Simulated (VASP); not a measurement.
Set up this calculation in VASP 6.6.1, as the native input.

- Task: Born charges and dielectric tensor
- Functional: LDA
- Potentials or basis: VASP PAW LDA potentials, release 64 (Zr_sv, Pb_d, O)
- Cutoff: 600 eV
- k mesh: 6 × 6 × 6
- Occupations: gaussian, width 0.02 eV
- Spin: no spin polarisation
- Further INCAR settings: ALGO = Fast; EDIFF = 1e-08; IBRION = 8; NSW = 1

The structure of ZrPbO3 lies in POSCAR:

```
ZrPbO3
1.0
    4.1763560000      0.0000000000      0.0000000000
    0.0000000000      2.9806970000      3.0669830000
    0.0000000000     -2.9806970000      3.0669830000
Zr Pb O
1 1 3
Direct
    0.5000000000      0.5068830000      0.5068830000
    0.0000000000      0.9450220000      0.9450220000
    0.5000000000      0.0320340000      0.5631540000
    0.5000000000      0.5631540000      0.0320340000
    0.0000000000      0.5599060000      0.5599060000
```

The cell comes from a database or a generator and needn't be the stable form of this composition.

One way to write it, as run:

INCAR

```
PREC = Accurate
ENCUT = 600
EDIFF = 1E-8
ISMEAR = 0
SIGMA = 0.02
LREAL = False
LASPH = True
NELM = 100
ALGO = Fast
ISIF = 2
LWAVE = False
LCHARG = False
GGA = CA
LEPSILON = True
IBRION = 8
NSW = 1
```

KPOINTS

```
Automatic mesh
0
Gamma
  6 6 6
```

Potentials or basis: VASP PAW LDA potentials, release 64 (Zr_sv, Pb_d, O).

Launch:

```bash
$ cat potpaw_LDA.64/Zr_sv/POTCAR potpaw_LDA.64/Pb_d/POTCAR potpaw_LDA.64/O/POTCAR > POTCAR
$ mpirun -np 1 vasp_std > vasp.out
```

It gave:

```
Band gap on the k mesh                                  : 2.57 eV, indirect (least direct gap 2.83 eV)
Electronic dielectric tensor (diagonal)                 : 6.24, 6.12, 5.70
Born charges (mean of the diagonal)                     : Zr +5.66; Pb +3.35; O -3.01, -2.99 e
Highest phonon frequency at Γ, LO-TO splitting left out : 497 cm⁻¹
Most unstable mode                                      : 90i cm⁻¹
```

Caveat: some modes are imaginary; spin-orbit coupling is left out, which as a rule narrows the gap of such compounds by several tenths of an eV.

Run time: 87 min on 1 thread of Intel(R) Xeon(R) Platinum 8488C (Sapphire Rapids), with other jobs on the host, peak memory 0.78 GiB.
